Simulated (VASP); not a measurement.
# NbRu (P4/mmm) in VASP: further runs

NbRu is run at these levels: r2SCAN; tasks: single point.

Program: VASP 6.6.1. These are calculated values, not measurements. Logs are shortened: lines on timing, memory, paths and dates and some standing lists are left out, and cuts for length are marked.

### 1 The cell of the first run

Symmetry: P4/mmm, No. 123, tetragonal system. The conventional cell has a = 2.925 Å, b = 2.925 Å, c = 3.211 Å, α = 90.00°, β = 90.00°, γ = 90.00°. Nb (site symmetry 4/mmm) has 8 Ru at 2.62 Å and 6 Nb at 2.92 to 3.21 Å within 3.5 Å. Within 3.5 Å of Ru (site symmetry 4/mmm) lie 8 Nb at 2.62 Å and 6 Ru at 2.92 to 3.21 Å.

### 2 Single point, r2SCAN (strain -0.025 along x and y, -0.050 along z)

Contents of POSCAR:

```
NbRu
1.0
    2.9250000000      0.0000000000      0.0000000000
    0.0000000000      2.9250000000      0.0000000000
    0.0000000000      0.0000000000      3.2110000000
Nb Ru
1 1
Direct
    0.0000000000      0.0000000000      0.0000000000
    0.5000000000      0.5000000000      0.5000000000
```

Contents of INCAR.step1:

```
ALGO     = Normal         # electronic algorithm
EDIFF    = 1E-4           # SCF threshold, eV
ENCUT    = 520            # plane-wave cutoff, eV
GGA      = PE             # functional
ISMEAR   = 0              # smearing method
LASPH    = T              # aspherical terms in the spheres
LCHARG   = F              # write CHGCAR
LREAL    = F              # projectors in reciprocal space
LWAVE    = T              # write WAVECAR
NBANDS   = 20             # bands
NELM     = 100            # most SCF steps
PREC     = Accurate       # precision mode
SIGMA    = 0.15           # smearing width, eV
```

Contents of INCAR.step2:

```
ALGO     = Normal         # electronic algorithm
EDIFF    = 1E-6           # SCF threshold, eV
ENCUT    = 520            # plane-wave cutoff, eV
ISIF     = 2              # what is computed and relaxed
ISMEAR   = 0              # smearing method
ISTART   = 1            
LASPH    = T              # aspherical terms in the spheres
LCHARG   = F              # write CHGCAR
LMIXTAU  = T            
LREAL    = F              # projectors in reciprocal space
LWAVE    = F              # write WAVECAR
METAGGA  = R2SCAN         # meta-GGA
NBANDS   = 20             # bands
NELM     = 100            # most SCF steps
PREC     = Accurate       # precision mode
SIGMA    = 0.15           # smearing width, eV
```

Contents of KPOINTS:

```
k-points
0
Gamma
  16 16 14
```

Potentials or basis: VASP PAW PBE potentials, release 64 (Nb_sv, Ru_pv).

Started as:

```sh
$ cat potpaw_PBE.64/Nb_sv/POTCAR potpaw_PBE.64/Ru_pv/POTCAR > POTCAR
$ cp INCAR.step1 INCAR
$ mpirun -np 1 vasp_std > vasp.out
$ cp INCAR.step2 INCAR
$ mpirun -np 1 vasp_std > vasp.out
```

OUTCAR:

```text
EDIFF = 1E-6
   ENCUT = 520
   ISIF = 2
   ISMEAR = 0
   ISTART = 1
   LASPH = T
   LREAL = F
   METAGGA = R2SCAN
   NELM = 100
   PREC = Accurate

 ion  position               nearest neighbor table
   1  0.000  0.000  0.000-   2 2.62   2 2.62   2 2.62   2 2.62   2 2.62   2 2.62   2 2.62   2 2.62

   2  0.500  0.500  0.500-   1 2.62   1 2.62   1 2.62   1 2.62   1 2.62   1 2.62   1 2.62   1 2.62

  LATTYP: Found a simple tetragonal cell.
 ALAT       =     2.9250000000
 C/A-ratio  =     1.0977777778

  Lattice vectors:

 A1 = (   2.9250000000,   0.0000000000,   0.0000000000)
 A2 = (   0.0000000000,   2.9250000000,   0.0000000000)
 A3 = (   0.0000000000,   0.0000000000,   3.2110000000)

Analysis of symmetry for initial positions (statically):
=====================================================================
 Subroutine PRICEL returns:
 Original cell was already a primitive cell.

 Routine SETGRP: Setting up the symmetry group for a
 simple tetragonal supercell.

 Subroutine GETGRP returns: Found 16 space group operations
 (whereof 16 operations were pure point group operations)
 out of a pool of 16 trial point group operations.

The static configuration has the point symmetry D_4h.

Analysis of symmetry for dynamics (positions and initial velocities):
=====================================================================
 Subroutine PRICEL returns:
 Original cell was already a primitive cell.

 Routine SETGRP: Setting up the symmetry group for a
 simple tetragonal supercell.

 Subroutine GETGRP returns: Found 16 space group operations
 (whereof 16 operations were pure point group operations)
 out of a pool of 16 trial point group operations.

The dynamic configuration has the point symmetry D_4h.

 Subroutine INISYM returns: Found 16 space group operations
 (whereof 16 operations are pure point group operations),
 and found     1 'primitive' translations

----------------------------------------------------------------------------------------

                                     Primitive cell

  volume of cell :      27.4721

  direct lattice vectors                    reciprocal lattice vectors
     2.925000000  0.000000000  0.000000000     0.341880342  0.000000000  0.000000000
     0.000000000  2.925000000  0.000000000     0.000000000  0.341880342  0.000000000
     0.000000000  0.000000000  3.211000000     0.000000000  0.000000000  0.311429461

  length of vectors
     2.925000000  2.925000000  3.211000000     0.341880342  0.341880342  0.311429461

  position of ions in fractional coordinates (direct lattice)
     0.000000000  0.000000000  0.000000000
     0.500000000  0.500000000  0.500000000

  ion indices of the primitive-cell ions
   primitive index   ion index
                 1           1
                 2           2

----------------------------------------------------------------------------------------

 KPOINTS: k-points

Automatic generation of k-mesh.
 Grid dimensions read from file:
 generate k-points for:   16   16   14

 Generating k-lattice:

  Cartesian coordinates                     Fractional coordinates (reciprocal lattice)
     0.021367521  0.000000000  0.000000000     0.062500000  0.000000000  0.000000000
     0.000000000  0.021367521  0.000000000     0.000000000  0.062500000  0.000000000
     0.000000000  0.000000000  0.022244962     0.000000000  0.000000000  0.071428571

  Length of vectors
     0.021367521  0.021367521  0.022244962

  Shift w.r.t. Gamma in fractional coordinates (k-lattice)
     0.000000000  0.000000000  0.000000000

 Subroutine IBZKPT returns following result:
 ===========================================

 Found    360 irreducible k-points:

 Following reciprocal coordinates:
            Coordinates               Weight
  0.000000  0.000000  0.000000      1.000000
  0.062500  0.000000  0.000000      4.000000
  0.125000  0.000000  0.000000      4.000000
  0.187500  0.000000  0.000000      4.000000
  0.250000  0.000000  0.000000      4.000000
  0.312500  0.000000  0.000000      4.000000
[... 16 lines left out ...]
  0.437500  0.125000  0.000000      8.000000
  0.500000  0.125000  0.000000      4.000000
 [... further k-points ...]
   k-points           NKPTS =    360   k-points in BZ     NKDIM =    360   number of bands    NBANDS=     20
   number of dos      NEDOS =    301   number of ions     NIONS =      2
   total plane-waves  NPLWV =  13824
   dimension x,y,z NGX =    24 NGY =   24 NGZ =   24
   dimension x,y,z NGXF=    48 NGYF=   48 NGZF=   48
   ions per type =               1   1
   NGX,Y,Z   is equivalent  to a cutoff of  13.64, 13.64, 12.43 a.u.
   NGXF,Y,Z  is equivalent  to a cutoff of  27.28, 27.28, 24.85 a.u.
 SYSTEM =  unknown system
   PREC   = accura    normal or accurate (medium, high low for compatibility)
   ISTART =      1    job   : 0-new  1-cont  2-samecut
   ICHARG =      0    charge: 1-file 2-atom 10-const
   ISPIN  =      1    spin polarized calculation?
   LNONCOLLINEAR =      F non collinear calculations
   LSORBIT =      F    spin-orbit coupling
   LASPH  =      T    aspherical Exc in radial PAW
   ENCUT  =  520.0 eV  38.22 Ry    6.18 a.u.   5.44  5.44  5.97*2*pi/ulx,y,z
   NELM   =    100;   NELMIN=  2; NELMDL=  0     # of ELM steps
   EDIFF  = 0.1E-05   stopping-criterion for ELM
   LREAL  =      F    real-space projection
   EDIFFG = 0.1E-04   stopping-criterion for IOM
   NSW    =      0    number of steps for IOM
   IBRION =     -1    ionic relax: 0-MD 1-quasi-New 2-CG
   NFREE  =      0    steps in history (QN), initial steepest desc. (CG)
   ISIF   =      2    stress and relaxation
   ISYM   =      2    0-nonsym 1-usesym 2-fastsym
   POTIM  = 0.5000    time-step for ionic-motion
   TEBEG  =    0.0;   TEEND  =   0.0 temperature during run
   PSTRESS=    0.0 pullay stress
   NELECT =      27.0000    total number of electrons
   NUPDOWN=      -1.0000    fix difference up-down
   EMIN   =  10.00;   EMAX   =-10.00  energy-range for DOS
   EFERMI =   0.00;   METHOD = LEGACY
   ISMEAR =     0;   SIGMA  =   0.15  broadening in eV -4-tet -1-fermi 0-gaus
   EFERMI_NEDOS =   21; number of points for ismear=-14 and -15
   IALGO  =     38    algorithm
   IMIX   =      4    mixing-type and parameters
     AMIX     =   0.40;   BMIX     =  1.00
     AMIX_MAG =   1.60;   BMIX_MAG =  1.00
  volume/ion in A,a.u.               =      13.74        92.70
  Fermi-wavevector in a.u.,A,eV,Ry     =   1.627666  3.075844 36.045887  2.649298
  Thomas-Fermi vector in A             =   2.720424
   LORBIT       =      0    0 simple, 1 ext, 2 COOP (PROOUT), +10 PAW based schemes
   METAGGA = R2SCAN    functional components
   LHFCALC =     F    Hartree Fock is set to
   AEXX    =    0.0000 exact exchange contribution
   IVDW    =     0    specifies the selected vdW correction
   LEPSILON=     F    determine dielectric tensor
   LRPA    =     F    only Hartree local field effects (RPA)
 non-spin polarized calculation
 Gauss-broadening in eV      SIGMA  =   0.15
  energy-cutoff  :      520.00
  volume of cell :       27.47
 maximum number of plane-waves:       764
 NGX is ok and might be reduce to    24
   NGX = 11   NGY = 11   NGZ = 11

 number of electron      27.0000002 magnetization

 Free energy of the ion-electron system (eV)
  ---------------------------------------------------
  ext. energy  EPLUGINS =         0.00000000
  ---------------------------------------------------
  free energy    TOTEN  =       -50.21941549 eV

  energy without entropy =      -50.19864499  energy(sigma->0) =      -50.20903024

 E-fermi :  14.9085     XC(G=0): -15.3092

 val. band max:       14.9058271703   @ k =   0.4375   0.1250   0.1429
 cond. band min:      14.9092201861   @ k =   0.2500   0.0625   0.2857
 fundamental gap:      0.0033930159
 Fermi energy:        14.9085491432

 k-point     1 :       0.0000    0.0000    0.0000
  band No.  band energies     occupation
      1     -42.2730      2.00000
      2     -29.7180      2.00000
      3     -29.5937      2.00000
      4     -29.5937      2.00000
      5     -17.4687      2.00000
      6     -17.2539      2.00000
[... 12 lines left out ...]
     19      23.3357      0.00000
     20      23.6680      0.00000

 k-point     2 :       0.0625    0.0000    0.0000
  band No.  band energies     occupation
      1     -42.2700      2.00000
      2     -29.7160      2.00000
      3     -29.6030      2.00000
      4     -29.5922      2.00000
      5     -17.4688      2.00000
      6     -17.2913      2.00000
[... 12 lines left out ...]
     19      23.6680      0.00000
     20      23.9152      0.00000

 k-point     3 :       0.1250    0.0000    0.0000
  band No.  band energies     occupation
      1     -42.2616      2.00000
      2     -29.7105      2.00000
      3     -29.6296      2.00000
      4     -29.5880      2.00000
      5     -17.4692      2.00000
      6     -17.3970      2.00000
[... 12 lines left out ...]
     19      23.6675      0.00000
     20      24.9144      0.00000

 k-point     4 :       0.1875    0.0000    0.0000
  band No.  band energies     occupation
      1     -42.2489      2.00000
      2     -29.7022      2.00000
      3     -29.6690      2.00000
      4     -29.5816      2.00000
      5     -17.5524      2.00000
      6     -17.4698      2.00000
[... 12 lines left out ...]
     19      23.6628      0.00000
     20      23.9055      0.00000

 k-point     5 :       0.2500    0.0000    0.0000
  band No.  band energies     occupation
      1     -42.2340      2.00000
      2     -29.7151      2.00000
      3     -29.6924      2.00000
      4     -29.5741      2.00000
      5     -17.7318      2.00000
      6     -17.4706      2.00000
[... 12 lines left out ...]
     19      22.8536      0.00000
     20      23.6702      0.00000

 k-point     6 :       0.3125    0.0000    0.0000
  band No.  band energies     occupation
      1     -42.2190      2.00000
      2     -29.7607      2.00000
      3     -29.6825      2.00000
      4     -29.5666      2.00000
      5     -17.9072      2.00000
      6     -17.4714      2.00000
[... 12 lines left out ...]
     19      21.9726      0.00000
     20      23.6693      0.00000

 k-point     7 :       0.3750    0.0000    0.0000
  band No.  band energies     occupation
      1     -42.2063      2.00000
      2     -29.7991      2.00000
      3     -29.6742      2.00000
      4     -29.5603      2.00000
      5     -18.0531      2.00000
      6     -17.4722      2.00000
[... 12 lines left out ...]
     19      21.4426      0.00000
     20      23.6689      0.00000
[... 277 lines left out ...]
 k-point    20 :       0.2500    0.1250    0.0000
  band No.  band energies     occupation
      1     -42.2208      2.00000
      2     -29.7162      2.00000
      3     -29.6863      2.00000
      4     -29.6139      2.00000
      5     -17.7156      2.00000
      6     -17.4627      2.00000
[... 12 lines left out ...]
     19      23.6558      0.00000
     20      23.7632      0.00000

 k-point    21 :       0.3125    0.1250    0.0000
  band No.  band energies     occupation
      1     -42.2051      2.00000
      2     -29.7632      2.00000
      3     -29.6770      2.00000
      4     -29.6092      2.00000
      5     -17.8839      2.00000
      6     -17.4603      2.00000
[... 12 lines left out ...]
     19      22.6712      0.00000
     20      23.6695      0.00000

 k-point    22 :       0.3750    0.1250    0.0000
  band No.  band energies     occupation
      1     -42.1918      2.00000
      2     -29.8028      2.00000
      3     -29.6692      2.00000
      4     -29.6051      2.00000
      5     -18.0240      2.00000
      6     -17.4582      2.00000
[... 12 lines left out ...]
     19      21.8487      0.00000
     20      23.6689      0.00000

 k-point    23 :       0.4375    0.1250    0.0000
  band No.  band energies     occupation
      1     -42.1828      2.00000
      2     -29.8290      2.00000
      3     -29.6639      2.00000
      4     -29.6024      2.00000
      5     -18.1163      2.00000
      6     -17.4569      2.00000
[... 12 lines left out ...]
     19      21.4161      0.00000
     20      23.6685      0.00000

 k-point    24 :       0.5000    0.1250    0.0000
  band No.  band energies     occupation
      1     -42.1797      2.00000
      2     -29.8382      2.00000
      3     -29.6620      2.00000
      4     -29.6015      2.00000
      5     -18.1485      2.00000
      6     -17.4564      2.00000
[... 12 lines left out ...]
     19      21.3101      0.00000
     20      23.6684      0.00000

 [... further k-points ...]
[... 5 lines left out ...]
  --------------------------------------------------------------------------------------
  -------------------------------------------------------------------------------------
  Total        7.9287050      7.9287050      8.1651541      0.0000000      0.0000000      0.0000000
  in kB      462.4031614    462.4031614    476.1929038      0.0000000      0.0000000      0.0000000
  external PRESSURE =     466.9997422 kB  Pullay stress =       0.0000000 kB

 VOLUME and BASIS-vectors are now :
 -----------------------------------------------------------------------------
  energy-cutoff  :      520.00
  volume of cell :       27.47
      direct lattice vectors                 reciprocal lattice vectors
     2.925000000  0.000000000  0.000000000     0.341880342  0.000000000  0.000000000
     0.000000000  2.925000000  0.000000000     0.000000000  0.341880342  0.000000000
     0.000000000  0.000000000  3.211000000     0.000000000  0.000000000  0.311429461

 POSITION                                       TOTAL-FORCE (eV/Angst)
 -----------------------------------------------------------------------------------
      0.00000      0.00000      0.00000         0.000000      0.000000      0.000000
      1.46250      1.46250      1.60550         0.000000      0.000000      0.000000
 -----------------------------------------------------------------------------------
    total drift:                                0.000000      0.000000     -0.000000

  FREE ENERGIE OF THE ION-ELECTRON SYSTEM (eV)
  ---------------------------------------------------
  free  energy   TOTEN  =       -50.2194154900 eV

  energy  without entropy=      -50.1986449859  energy(sigma->0) =      -50.20903024
```

Run time: 9 min. Hardware: 1 thread of Intel Xeon 8259CL, shared host; peak memory 0.31 GiB.

What came out:

* Free energy: -50.2194 eV
* Pressure: 46.7 GPa

Stress tensor (GPa, compression positive):
```
46.24  0.00  0.00
 0.00 46.24  0.00
 0.00  0.00 47.62
```

Caveat: the cell differs from its parent crystal (strain -0.025 along x and y, -0.050 along z); the PAW data sets were made with another functional, which shifts forces and pressure a little.

(Part 1 of 2 ends here.)
